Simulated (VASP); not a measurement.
# Gap, carriers and strain in SnBr2, part 3 of 3

Aim: the gap of SnBr2, the masses at its band edges and their response to strain. The start is a computed cell from the Materials Project.

VASP 6.6.1, plane waves and PAW; the level of theory is named at each step.

So far, least gap on mesh and path (eV): step 3 (bands on a dense mesh, PBEsol) 1.75; step 5 (bands with spin-orbit coupling, PBEsol, spin-orbit coupling) 1.70; step 8 (bands on the mesh of the strain series, PBEsol) 1.75; step 10 (bands of the strained cell, strain hydrostatic -0.5 %, PBEsol) 1.76; step 16 (bands of the strained cell, strain along x 0.5 %, PBEsol) 1.74.

## 17. Strained cell, atoms relaxed

File INCAR:

```
SYSTEM = SnBr2
PREC = Accurate
ENCUT = 400
EDIFF = 1E-06
NELM = 100
ISMEAR = 0
SIGMA = 0.02
LREAL = .FALSE.
ALGO = Normal
GGA = PS
NBANDS = 20
LORBIT = 11
LWAVE = .FALSE.
LCHARG = .FALSE.
KPAR = 4
IBRION = 2
NSW = 30
ISIF = 2
EDIFFG = -0.003
```

File POSCAR:

```
SnBr2
1.0
    4.3298098040      0.0000000000      0.0000000000
   -2.1649049020      3.7309766566      0.0000000000
    0.0000000000      0.0000000000      6.5599050000
Sn Br
1 2
Direct
    0.0000000000      0.0000000000      0.5000000000
    0.6666666670      0.3333333330      0.2505099440
    0.3333333330      0.6666666670      0.7494900560
```

File KPOINTS:

```
Automatic mesh
0
Gamma
8 8 4
0 0 0
```

The projector-augmented-wave data sets are Sn_d and Br (PBE family, release 64).

Run with:

```bash
> mpirun -np 4 vasp_std
```

It took 32 s on 4 MPI ranks of Intel Xeon 6975P-C (Granite Rapids), shared host; peak memory 1.1 GiB; 2.1 min of CPU time.

## 18. Bands of the strained cell

Edit INCAR of step 17 so:

```diff
@@ -10,3 +10,3 @@
 GGA = PS
-NBANDS = 20
+NBANDS = 27
 LORBIT = 11
@@ -15,5 +15,2 @@
 KPAR = 4
-IBRION = 2
-NSW = 30
 ISIF = 2
-EDIFFG = -0.003
```

File POSCAR:

```
SnBr2
1.0
    4.3298098040      0.0000000000      0.0000000000
   -2.1649049020      3.7309766566      0.0000000000
    0.0000000000      0.0000000000      6.5599050000
Sn Br
1 2
Direct
    0.0000000000      0.0000000000      0.5000000000
    0.6661933474      0.3323866937      0.2494996612
    0.3338066526      0.6676133063      0.7505003388
```

KPOINTS is that of step 17.

File KPOINTS_OPT:

```
Line mode
16
Line-mode
Reciprocal
  0.00000000   0.00000000   0.00000000 GAMMA
  0.66834592  -0.33417296   0.00000000 X

  0.66834592  -0.33417296   0.00000000 X
  0.50000000   0.00000000   0.00000000 S

  0.50000000   0.00000000   0.00000000 S
  0.50000000   0.00000000   0.50000000 R

  0.50000000   0.00000000   0.50000000 R
  0.66834592  -0.33417296   0.50000000 A

  0.66834592  -0.33417296   0.50000000 A
  0.00000000   0.00000000   0.50000000 Z

  0.00000000   0.00000000   0.50000000 Z
  0.00000000   0.00000000   0.00000000 GAMMA

  0.00000000   0.00000000   0.00000000 GAMMA
  0.00000000   0.50000000   0.00000000 Y

  0.00000000   0.50000000   0.00000000 Y
  0.33165408   0.33417296   0.00000000 X1

  0.33165408   0.33417296   0.00000000 X1
  0.33165408   0.33417296   0.50000000 A1

  0.33165408   0.33417296   0.50000000 A1
  0.00000000   0.50000000   0.50000000 T

  0.00000000   0.50000000   0.50000000 T
  0.00000000   0.50000000   0.00000000 Y

  0.00000000   0.00000000   0.50000000 Z
  0.00000000   0.50000000   0.50000000 T
```

Run with:

```bash
> mpirun -np 4 vasp_std
```

Elapsed: 34 s, on 4 MPI ranks; peak memory 1.3 GiB.

The electronic bands at the labelled points (eV, zero at the valence-band top; v1 is the highest filled band, c1 the lowest empty one):

```csv
point,v4,v3,v2,v1,c1,c2,c3,c4
Γ,-1.83,-1.82,-1.42,-1.17,1.99,3.48,3.49,6.65
0.47 of the way,-2.09,-2.03,-1.50,-0.21,3.08,3.20,3.99,6.57
X,-2.96,-2.13,-2.12,-0.35,4.11,4.13,4.43,6.70
0.53 of the way,-2.82,-1.99,-1.95,-0.38,3.28,4.08,4.59,5.91
S,-2.83,-1.91,-1.67,-0.49,2.71,4.02,4.66,5.55
0.47 of the way,-2.69,-1.77,-1.75,-0.62,2.83,4.13,4.42,5.82
R,-2.41,-1.87,-1.82,-0.65,2.94,4.16,4.28,6.16
0.47 of the way,-2.76,-1.74,-1.64,-0.32,3.24,3.90,4.21,6.64
A,-3.20,-1.60,-1.59,0.00,3.52,3.54,4.30,7.71
0.47 of the way,-2.41,-1.81,-1.80,-0.24,3.12,3.68,4.12,6.62
Z,-1.94,-1.73,-1.72,-0.28,1.76,3.36,3.38,7.45
0.47 of the way,-1.92,-1.76,-1.75,-0.56,1.87,3.41,3.43,7.00
Γ,-1.83,-1.82,-1.42,-1.17,1.99,3.48,3.49,6.65
0.53 of the way,-2.55,-1.64,-1.56,-0.28,2.59,3.70,3.86,6.27
Y,-2.83,-1.92,-1.68,-0.51,2.69,4.00,4.67,5.56
0.53 of the way,-2.81,-2.05,-1.97,-0.39,3.38,4.09,4.58,6.00
X1,-2.96,-2.13,-2.12,-0.35,4.11,4.13,4.43,6.70
0.53 of the way,-3.10,-1.82,-1.81,-0.15,3.78,3.80,4.36,7.07
A1,-3.20,-1.60,-1.59,0.00,3.52,3.54,4.30,7.71
0.47 of the way,-2.83,-1.72,-1.62,-0.27,3.27,3.82,4.21,6.77
T,-2.39,-1.89,-1.82,-0.67,2.91,4.15,4.26,6.17
0.47 of the way,-2.64,-1.79,-1.76,-0.66,2.83,4.14,4.37,5.89
Y,-2.83,-1.92,-1.68,-0.51,2.69,4.00,4.67,5.56
jump to Z,-1.94,-1.73,-1.72,-0.28,1.76,3.36,3.38,7.45
0.47 of the way,-2.18,-2.04,-1.77,-0.35,2.70,3.81,3.84,6.57
T,-2.39,-1.89,-1.82,-0.67,2.91,4.15,4.26,6.17
```

Of the projections kept (Sn, Br), the largest for each band there; the rest of the weight can lie on other orbitals:

```csv
point,v4,v3,v2,v1,c1,c2,c3,c4
Γ,Br 0.97,Br 0.97,Br 0.95,Br 0.68,Sn 0.77,Sn 0.80,Sn 0.81,Br 0.55
X,Br 0.81,Br 0.97,Br 0.97,Br 0.68,Sn 0.52,Sn 0.52,Sn 0.61,Br 0.77
S,Br 0.84,Br 0.96,Br 0.97,Br 0.67,Sn 0.66,Sn 0.68,Sn 0.53,Br 0.62
R,Br 0.85,Br 0.97,Br 0.95,Br 0.67,Sn 0.54,Sn 0.64,Sn 0.66,Br 0.58
A,Br 0.82,Br 0.98,Br 0.98,Br 0.70,Sn 0.60,Sn 0.60,Sn 0.63,Br 0.84
Z,Br 0.91,Br 0.97,Br 0.97,Br 0.72,Sn 0.81,Sn 0.82,Sn 0.82,Br 0.61
```

For the least gap on mesh and path, step 8 gave 1.75 eV; this run, with strain along y -0.5 %, gives 1.76 eV.

## 19. Strained cell, atoms relaxed

Edit INCAR of step 18 so:

```diff
@@ -10,3 +10,3 @@
 GGA = PS
-NBANDS = 27
+NBANDS = 20
 LORBIT = 11
@@ -15,2 +15,5 @@
 KPAR = 4
+IBRION = 2
+NSW = 30
 ISIF = 2
+EDIFFG = -0.003
```

File POSCAR:

```
SnBr2
1.0
    4.3298098040      0.0000000000      0.0000000000
   -2.1649049020      3.7684739094      0.0000000000
    0.0000000000      0.0000000000      6.5599050000
Sn Br
1 2
Direct
    0.0000000000      0.0000000000      0.5000000000
    0.6666666670      0.3333333330      0.2505099440
    0.3333333330      0.6666666670      0.7494900560
```

KPOINTS is that of step 18.

Run with:

```bash
> mpirun -np 4 vasp_std
```

The job ended after 33 s (4 MPI ranks; peak memory 1.1 GiB; 2.1 min of CPU time).

## 20. Bands of the strained cell

Edit INCAR of step 19 so:

```diff
@@ -10,3 +10,3 @@
 GGA = PS
-NBANDS = 20
+NBANDS = 27
 LORBIT = 11
@@ -15,5 +15,2 @@
 KPAR = 4
-IBRION = 2
-NSW = 30
 ISIF = 2
-EDIFFG = -0.003
```

File POSCAR:

```
SnBr2
1.0
    4.3298098040      0.0000000000      0.0000000000
   -2.1649049020      3.7684739094      0.0000000000
    0.0000000000      0.0000000000      6.5599050000
Sn Br
1 2
Direct
    0.0000000000      0.0000000000      0.5000000000
    0.6671156832      0.3342313654      0.2515274471
    0.3328843168      0.6657686346      0.7484725529
```

KPOINTS is that of step 19.

File KPOINTS_OPT:

```
Line mode
16
Line-mode
Reciprocal
  0.00000000   0.00000000   0.00000000 GAMMA
 -0.66501242   0.33250621   0.00000000 X

 -0.66501242   0.33250621   0.00000000 X
 -0.50000000   0.00000000   0.00000000 S

 -0.50000000   0.00000000   0.00000000 S
 -0.50000000   0.00000000   0.50000000 R

 -0.50000000   0.00000000   0.50000000 R
 -0.66501242   0.33250621   0.50000000 A

 -0.66501242   0.33250621   0.50000000 A
  0.00000000   0.00000000   0.50000000 Z

  0.00000000   0.00000000   0.50000000 Z
  0.00000000   0.00000000   0.00000000 GAMMA

  0.00000000   0.00000000   0.00000000 GAMMA
  0.00000000  -0.50000000   0.00000000 Y

  0.00000000  -0.50000000   0.00000000 Y
 -0.33498758  -0.33250621   0.00000000 X1

 -0.33498758  -0.33250621   0.00000000 X1
 -0.33498758  -0.33250621   0.50000000 A1

 -0.33498758  -0.33250621   0.50000000 A1
  0.00000000  -0.50000000   0.50000000 T

  0.00000000  -0.50000000   0.50000000 T
  0.00000000  -0.50000000   0.00000000 Y

  0.00000000   0.00000000   0.50000000 Z
  0.00000000  -0.50000000   0.50000000 T
```

Run with:

```bash
> mpirun -np 4 vasp_std
```

It took 34 s on 4 MPI ranks; peak memory 1.3 GiB; 2.2 min of CPU time.

The run ends at a pressure of -0.37 GPa, with forces up to 0.0023 eV/Å.

## 21. Strained cell, atoms relaxed

Edit INCAR of step 20 so:

```diff
@@ -10,3 +10,3 @@
 GGA = PS
-NBANDS = 27
+NBANDS = 20
 LORBIT = 11
@@ -15,2 +15,5 @@
 KPAR = 4
+IBRION = 2
+NSW = 30
 ISIF = 2
+EDIFFG = -0.003
```

File POSCAR:

```
SnBr2
1.0
    4.3298098040      0.0000000000      0.0000000000
   -2.1649049020      3.7497252830      0.0000000000
    0.0000000000      0.0000000000      6.5271054750
Sn Br
1 2
Direct
    0.0000000000      0.0000000000      0.5000000000
    0.6666666670      0.3333333330      0.2505099440
    0.3333333330      0.6666666670      0.7494900560
```

KPOINTS is that of step 20.

Run with:

```bash
> mpirun -np 4 vasp_std
```

Elapsed: 15 s, on 4 MPI ranks; peak memory 0.84 GiB; 58 s of CPU time.

## 22. Bands of the strained cell

Edit INCAR of step 21 so:

```diff
@@ -10,3 +10,3 @@
 GGA = PS
-NBANDS = 20
+NBANDS = 27
 LORBIT = 11
@@ -15,5 +15,2 @@
 KPAR = 4
-IBRION = 2
-NSW = 30
 ISIF = 2
-EDIFFG = -0.003
```

File POSCAR:

```
SnBr2
1.0
    4.3298098040      0.0000000000      0.0000000000
   -2.1649049020      3.7497252830      0.0000000000
    0.0000000000      0.0000000000      6.5271054750
Sn Br
1 2
Direct
    0.0000000000      0.0000000000      0.5000000000
    0.6666666670      0.3333333330      0.2493171796
    0.3333333330      0.6666666670      0.7506828204
```

KPOINTS is that of step 21.

File KPOINTS_OPT:

```
Line mode
16
Line-mode
Reciprocal
  0.00000000   0.00000000   0.00000000 GAMMA
  0.50000000   0.00000000   0.00000000 M

  0.50000000   0.00000000   0.00000000 M
  0.33333333   0.33333333   0.00000000 K

  0.33333333   0.33333333   0.00000000 K
  0.00000000   0.00000000   0.00000000 GAMMA

  0.00000000   0.00000000   0.00000000 GAMMA
  0.00000000   0.00000000   0.50000000 A

  0.00000000   0.00000000   0.50000000 A
  0.50000000   0.00000000   0.50000000 L

  0.50000000   0.00000000   0.50000000 L
  0.33333333   0.33333333   0.50000000 H

  0.33333333   0.33333333   0.50000000 H
  0.00000000   0.00000000   0.50000000 A

  0.50000000   0.00000000   0.50000000 L
  0.50000000   0.00000000   0.00000000 M

  0.33333333   0.33333333   0.00000000 K
  0.33333333   0.33333333   0.50000000 H
```

Run with:

```bash
> mpirun -np 4 vasp_std
```

Wall time 23 s (4 MPI ranks); peak memory 0.97 GiB.

The run ends at a pressure of -0.30 GPa, with forces up to 0.0010 eV/Å.

## 23. Strained cell, atoms relaxed

Edit INCAR of step 22 so:

```diff
@@ -10,3 +10,3 @@
 GGA = PS
-NBANDS = 27
+NBANDS = 20
 LORBIT = 11
@@ -15,2 +15,5 @@
 KPAR = 4
+IBRION = 2
+NSW = 30
 ISIF = 2
+EDIFFG = -0.003
```

File POSCAR:

```
SnBr2
1.0
    4.3298098040      0.0000000000      0.0000000000
   -2.1649049020      3.7497252830      0.0000000000
    0.0000000000      0.0000000000      6.5927045250
Sn Br
1 2
Direct
    0.0000000000      0.0000000000      0.5000000000
    0.6666666670      0.3333333330      0.2505099440
    0.3333333330      0.6666666670      0.7494900560
```

KPOINTS is that of step 22.

Run with:

```bash
> mpirun -np 4 vasp_std
```

Run time: 15 s. Hardware: 4 MPI ranks; peak memory 0.86 GiB.

## 24. Bands of the strained cell

Edit INCAR of step 23 so:

```diff
@@ -10,3 +10,3 @@
 GGA = PS
-NBANDS = 20
+NBANDS = 27
 LORBIT = 11
@@ -15,5 +15,2 @@
 KPAR = 4
-IBRION = 2
-NSW = 30
 ISIF = 2
-EDIFFG = -0.003
```

File POSCAR:

```
SnBr2
1.0
    4.3298098040      0.0000000000      0.0000000000
   -2.1649049020      3.7497252830      0.0000000000
    0.0000000000      0.0000000000      6.5927045250
Sn Br
1 2
Direct
    0.0000000000      0.0000000000      0.5000000000
    0.6666666670      0.3333333330      0.2516999771
    0.3333333330      0.6666666670      0.7483000229
```

KPOINTS is that of step 23.

KPOINTS_OPT is that of step 22.

Run with:

```bash
> mpirun -np 4 vasp_std
```

It took 30 s on 4 MPI ranks; peak memory 0.95 GiB; 99 s of CPU time.

Electronic bands along the path, in eV, zero at the valence-band top; v1 is the highest filled band, c1 the lowest empty one:

```csv
point,v4,v3,v2,v1,c1,c2,c3,c4
Γ,-1.81,-1.81,-1.41,-1.16,1.98,3.48,3.48,6.60
0.47 of the way,-2.44,-1.63,-1.50,-0.28,2.59,3.47,3.81,6.49
M,-2.80,-1.88,-1.67,-0.50,2.72,4.03,4.67,5.60
0.47 of the way,-2.79,-1.97,-1.91,-0.38,3.28,4.09,4.60,5.94
K,-2.94,-2.08,-2.08,-0.33,4.13,4.13,4.42,6.70
0.53 of the way,-2.08,-2.02,-1.49,-0.22,3.09,3.17,4.00,6.58
Γ,-1.81,-1.81,-1.41,-1.16,1.98,3.48,3.48,6.60
0.53 of the way,-1.92,-1.76,-1.76,-0.58,1.87,3.41,3.41,6.96
A,-1.94,-1.73,-1.73,-0.31,1.76,3.37,3.37,7.49
0.47 of the way,-2.17,-2.01,-1.75,-0.34,2.71,3.79,3.85,6.57
L,-2.39,-1.86,-1.80,-0.65,2.94,4.18,4.28,6.18
0.53 of the way,-2.81,-1.70,-1.61,-0.25,3.31,3.84,4.23,6.78
H,-3.17,-1.59,-1.59,0.00,3.57,3.57,4.30,7.72
0.53 of the way,-2.26,-1.85,-1.79,-0.26,2.96,3.63,4.05,6.61
A,-1.94,-1.73,-1.73,-0.31,1.76,3.37,3.37,7.49
jump to L,-2.39,-1.86,-1.80,-0.65,2.94,4.18,4.28,6.18
0.53 of the way,-2.66,-1.75,-1.75,-0.62,2.83,4.14,4.44,5.85
M,-2.80,-1.88,-1.67,-0.50,2.72,4.03,4.67,5.60
jump to K,-2.94,-2.08,-2.08,-0.33,4.13,4.13,4.42,6.70
0.47 of the way,-3.05,-1.85,-1.85,-0.18,3.87,3.87,4.37,6.99
H,-3.17,-1.59,-1.59,0.00,3.57,3.57,4.30,7.72
```

Of the projections kept (Sn, Br), the largest for each band there; the rest of the weight can lie on other orbitals:

```csv
point,v4,v3,v2,v1,c1,c2,c3,c4
Γ,Br 0.97,Br 0.97,Br 0.95,Br 0.68,Sn 0.78,Sn 0.80,Sn 0.80,Br 0.55
M,Br 0.87,Br 0.96,Br 0.97,Br 0.67,Sn 0.66,Sn 0.68,Sn 0.53,Br 0.63
K,Br 0.81,Br 0.98,Br 0.98,Br 0.68,Sn 0.52,Sn 0.52,Sn 0.61,Br 0.77
Γ,Br 0.97,Br 0.97,Br 0.95,Br 0.68,Sn 0.78,Sn 0.80,Sn 0.80,Br 0.55
A,Br 0.91,Br 0.97,Br 0.97,Br 0.72,Sn 0.81,Sn 0.82,Sn 0.82,Br 0.60
L,Br 0.85,Br 0.97,Br 0.96,Br 0.67,Sn 0.55,Sn 0.64,Sn 0.65,Br 0.58
```

For the least gap on mesh and path, step 8 gave 1.75 eV; this run, with strain along z 0.5 %, gives 1.76 eV.

## 25. Deformation of the gap

This step: gap under strain, PBEsol; plane waves and PAW (VASP 6.6.1).

The slopes are differences of the gaps above.

Derived from the runs above.

Linear strain along the axis, or along all three; slopes differ where strain splits an edge or moves it to another point. Gap under strain:

```csv
strain,gap at -0.5 % (eV),gap unstrained (eV),gap at +0.5 % (eV),slope under compression (eV per unit strain),slope under tension (eV per unit strain)
hydrostatic,1.76,1.752,1.743,-1.76,-1.8
along x,1.762,1.752,1.742,-2.02,-1.9
along y,1.762,1.752,1.742,-2.02,-1.9
along z,1.741,1.752,1.762,2.06,1.98
```

## 26. Orbitals for bands with HSE06

This step: PBE; plane waves and PAW (Sn_d, Br) (VASP 6.6.1).

The hybrid starts from PBE orbitals, which saves many expensive cycles.

File INCAR:

```
SYSTEM = SnBr2
PREC = Accurate
ENCUT = 400
EDIFF = 1E-05
NELM = 100
ISMEAR = 0
SIGMA = 0.02
LREAL = .FALSE.
ALGO = Normal
GGA = PE
NBANDS = 20
LORBIT = 11
LWAVE = .TRUE.
LCHARG = .FALSE.
KPAR = 4
```

File POSCAR:

```
SnBr2
1.0
    4.3298098040      0.0000000000      0.0000000000
   -2.1649049020      3.7497252830      0.0000000000
    0.0000000000      0.0000000000      6.5599050000
Sn Br
1 2
Direct
    0.0000000000      0.0000000000      0.5000000000
    0.6666666670      0.3333333330      0.2505099440
    0.3333333330      0.6666666670      0.7494900560
```

File KPOINTS:

```
Automatic mesh
0
Gamma
4 4 2
0 0 0
```

Run with:

```bash
> mpirun -np 4 vasp_std
```

The job ended after 5 s (4 MPI ranks; peak memory 0.67 GiB).

A gap read on the k-mesh alone can miss the band edges.

This step gave:

```
bands                          : 20
irreducible k-points           : 8
free energy (TOTEN)            : -9.442 eV
Fermi energy                   : 1.416 eV
pressure                       : 1.457 GPa
valence top at k               : 0.25, 0.25, 0.5
gap on the k-mesh              : 1.994 eV
least direct gap on the k-mesh : 2.150 eV
```

Force by atom:

```csv
atom,x (eV/Å),y (eV/Å),z (eV/Å),size
Sn1,0.000,0.000,0.000,0.000
Br2,0.000,0.000,-0.194,0.194
Br3,0.000,0.000,0.194,0.194
```

At this level the gap is 1.99 eV on the k-mesh of the self-consistent run, which can miss the band edges.

## 27. Bands with HSE06

This step: HSE06; plane waves and PAW (Sn_d, Br) (VASP 6.6.1).

A quarter of screened exact exchange corrects much of the semilocal gap error; its cost forces a coarser mesh.

File INCAR:

```
SYSTEM = SnBr2
PREC = Accurate
ENCUT = 400
EDIFF = 1E-06
NELM = 100
ISMEAR = 0
SIGMA = 0.02
LREAL = .FALSE.
ALGO = Normal
LHFCALC = .TRUE.
AEXX = 0.25
GGA = PE
HFSCREEN = 0.2
LASPH = .TRUE.
NBANDS = 20
PRECFOCK = Fast
LORBIT = 11
LWAVE = .FALSE.
LCHARG = .FALSE.
KPAR = 4
ISIF = 2
```

POSCAR is that of step 26.

KPOINTS is that of step 26.

Edit KPOINTS_OPT of step 24 so:

```diff
@@ -1,3 +1,3 @@
 Line mode
-16
+8
 Line-mode
```

The run starts from files that an earlier step left in the folder.

Run with:

```bash
> mpirun -np 4 vasp_std
```

Wall time 4 min (4 MPI ranks); peak memory 1.2 GiB; 13 min of CPU time.

The k-mesh is coarse for exact exchange; levels may shift by about 0.1 eV on a finer one.

Numbers from this step:

```yaml
scf_cycles: 9
free_energy_toten: -11.46 eV
fermi_energy: 0.8646 eV
pressure: 0.8271 GPa
least_gap_on_mesh_and_path: 2.617 eV
least_direct_gap_on_mesh_and_path: 2.929 eV
valence_top_at_k: 0.3333, 0.3333, 0.5
```

The electronic bands at the labelled points (eV, zero at the valence-band top; v1 is the highest filled band, c1 the lowest empty one):

```csv
point,v4,v3,v2,v1,c1,c2,c3,c4
Γ,-2.16,-2.16,-1.69,-1.19,2.84,4.35,4.35,7.63
0.43 of the way,-2.75,-1.95,-1.78,-0.33,3.45,4.23,4.67,7.59
M,-3.19,-2.21,-1.99,-0.52,3.58,4.93,5.64,6.51
0.43 of the way,-3.16,-2.27,-2.24,-0.42,4.09,4.99,5.58,6.81
K,-3.30,-2.44,-2.44,-0.35,5.07,5.07,5.37,7.64
0.43 of the way,-2.58,-2.47,-1.89,-0.24,4.17,4.35,5.07,7.48
Γ,-2.16,-2.16,-1.69,-1.19,2.84,4.35,4.35,7.63
0.43 of the way,-2.16,-2.10,-2.10,-0.72,2.76,4.30,4.30,7.88
A,-2.28,-2.06,-2.06,-0.31,2.62,4.23,4.23,8.50
0.43 of the way,-2.46,-2.36,-2.08,-0.34,3.50,4.61,4.68,7.61
L,-2.71,-2.20,-2.12,-0.68,3.80,5.10,5.20,7.16
0.43 of the way,-3.04,-2.06,-1.96,-0.37,4.08,4.86,5.14,7.57
H,-3.55,-1.90,-1.90,0.00,4.46,4.46,5.24,8.69
0.57 of the way,-2.54,-2.22,-2.12,-0.29,3.73,4.49,4.89,7.60
A,-2.28,-2.06,-2.06,-0.31,2.62,4.23,4.23,8.50
jump to L,-2.71,-2.20,-2.12,-0.68,3.80,5.10,5.20,7.16
0.57 of the way,-3.04,-2.09,-2.07,-0.62,3.68,5.03,5.42,6.76
M,-3.19,-2.21,-1.99,-0.52,3.58,4.93,5.64,6.51
jump to K,-3.30,-2.44,-2.44,-0.35,5.07,5.07,5.37,7.64
0.57 of the way,-3.46,-2.09,-2.09,-0.13,4.68,4.68,5.29,8.08
H,-3.55,-1.90,-1.90,0.00,4.46,4.46,5.24,8.69
```

Of the projections kept (Sn, Br), the largest for each band there; the rest of the weight can lie on other orbitals:

```csv
point,v4,v3,v2,v1,c1,c2,c3,c4
Γ,Br 0.97,Br 0.97,Br 0.96,Br 0.63,Sn 0.79,Sn 0.82,Sn 0.82,Br 0.55
M,Br 0.89,Br 0.96,Br 0.97,Br 0.63,Sn 0.68,Sn 0.70,Sn 0.55,Br 0.62
K,Br 0.83,Br 0.98,Br 0.98,Br 0.65,Sn 0.55,Sn 0.55,Sn 0.63,Br 0.77
Γ,Br 0.97,Br 0.97,Br 0.96,Br 0.63,Sn 0.79,Sn 0.82,Sn 0.82,Br 0.55
A,Br 0.92,Br 0.97,Br 0.97,Br 0.68,Sn 0.81,Sn 0.83,Sn 0.83,Br 0.61
L,Br 0.87,Br 0.97,Br 0.96,Br 0.64,Sn 0.57,Sn 0.66,Sn 0.68,Br 0.58
```

Force by atom:

```csv
atom,x (eV/Å),y (eV/Å),z (eV/Å),size
Sn1,0.0000,0.0000,0.0000,0.0000
Br2,0.0000,0.0000,-0.0679,0.0679
Br3,0.0000,0.0000,0.0679,0.0679
```

At this level the gap is 2.62 eV.

## 28. Outcome

* gap, PBEsol: 1.75 eV
* gap with spin-orbit coupling: 1.70 eV
* gap, HSE06 without spin-orbit coupling: 2.62 eV
* electron masses, over edge bands and x, y, z, with spin-orbit coupling: 0.30 to 1.4 electron masses
* hole masses, over edge bands and x, y, z, with spin-orbit coupling: 0.88 to 1.1 electron masses
* mean electronic dielectric constant: 5.02

In this P-3m1 structure, which need not be the stable phase, the PBEsol gap is 1.75 eV and indirect; the smallest direct gap is 2.06 eV. Spin-orbit coupling changes the gap by -0.05 eV. HSE06, on a coarser mesh, gives 2.62 eV, 0.86 eV more. The two step lengths give masses within 2 % of each other, so the edges are near parabolic along x, y and z; other directions were not tested. An edge lies off the Cartesian axes of reciprocal space, where x, y and z need not be principal axes, so masses along them can mix longitudinal and transverse values. Stretching all axes by 0.5 % moves the gap by -9 meV. Where a small direct gap sets a mass, a semilocal functional that makes the gap too small makes the mass too light; phonons, excitons and temperature are left out.

[Lines on the potential files, build, host, timing and source positions are cut from VASP's logs without a mark.]

[Logs are printed without paths, hosts, clocks, repeated set-up lines and the standing remarks that a program may print on its own settings, such as how far it seeks lower states.]

[Hosts, paths, dates, database ids (printed as entryN), source tags and the programs' standing remarks are cut or masked in the printed files.]

[In band tables of VASP the shares of atoms and orbitals are scaled to a sum of 1 inside the atoms' spheres.]
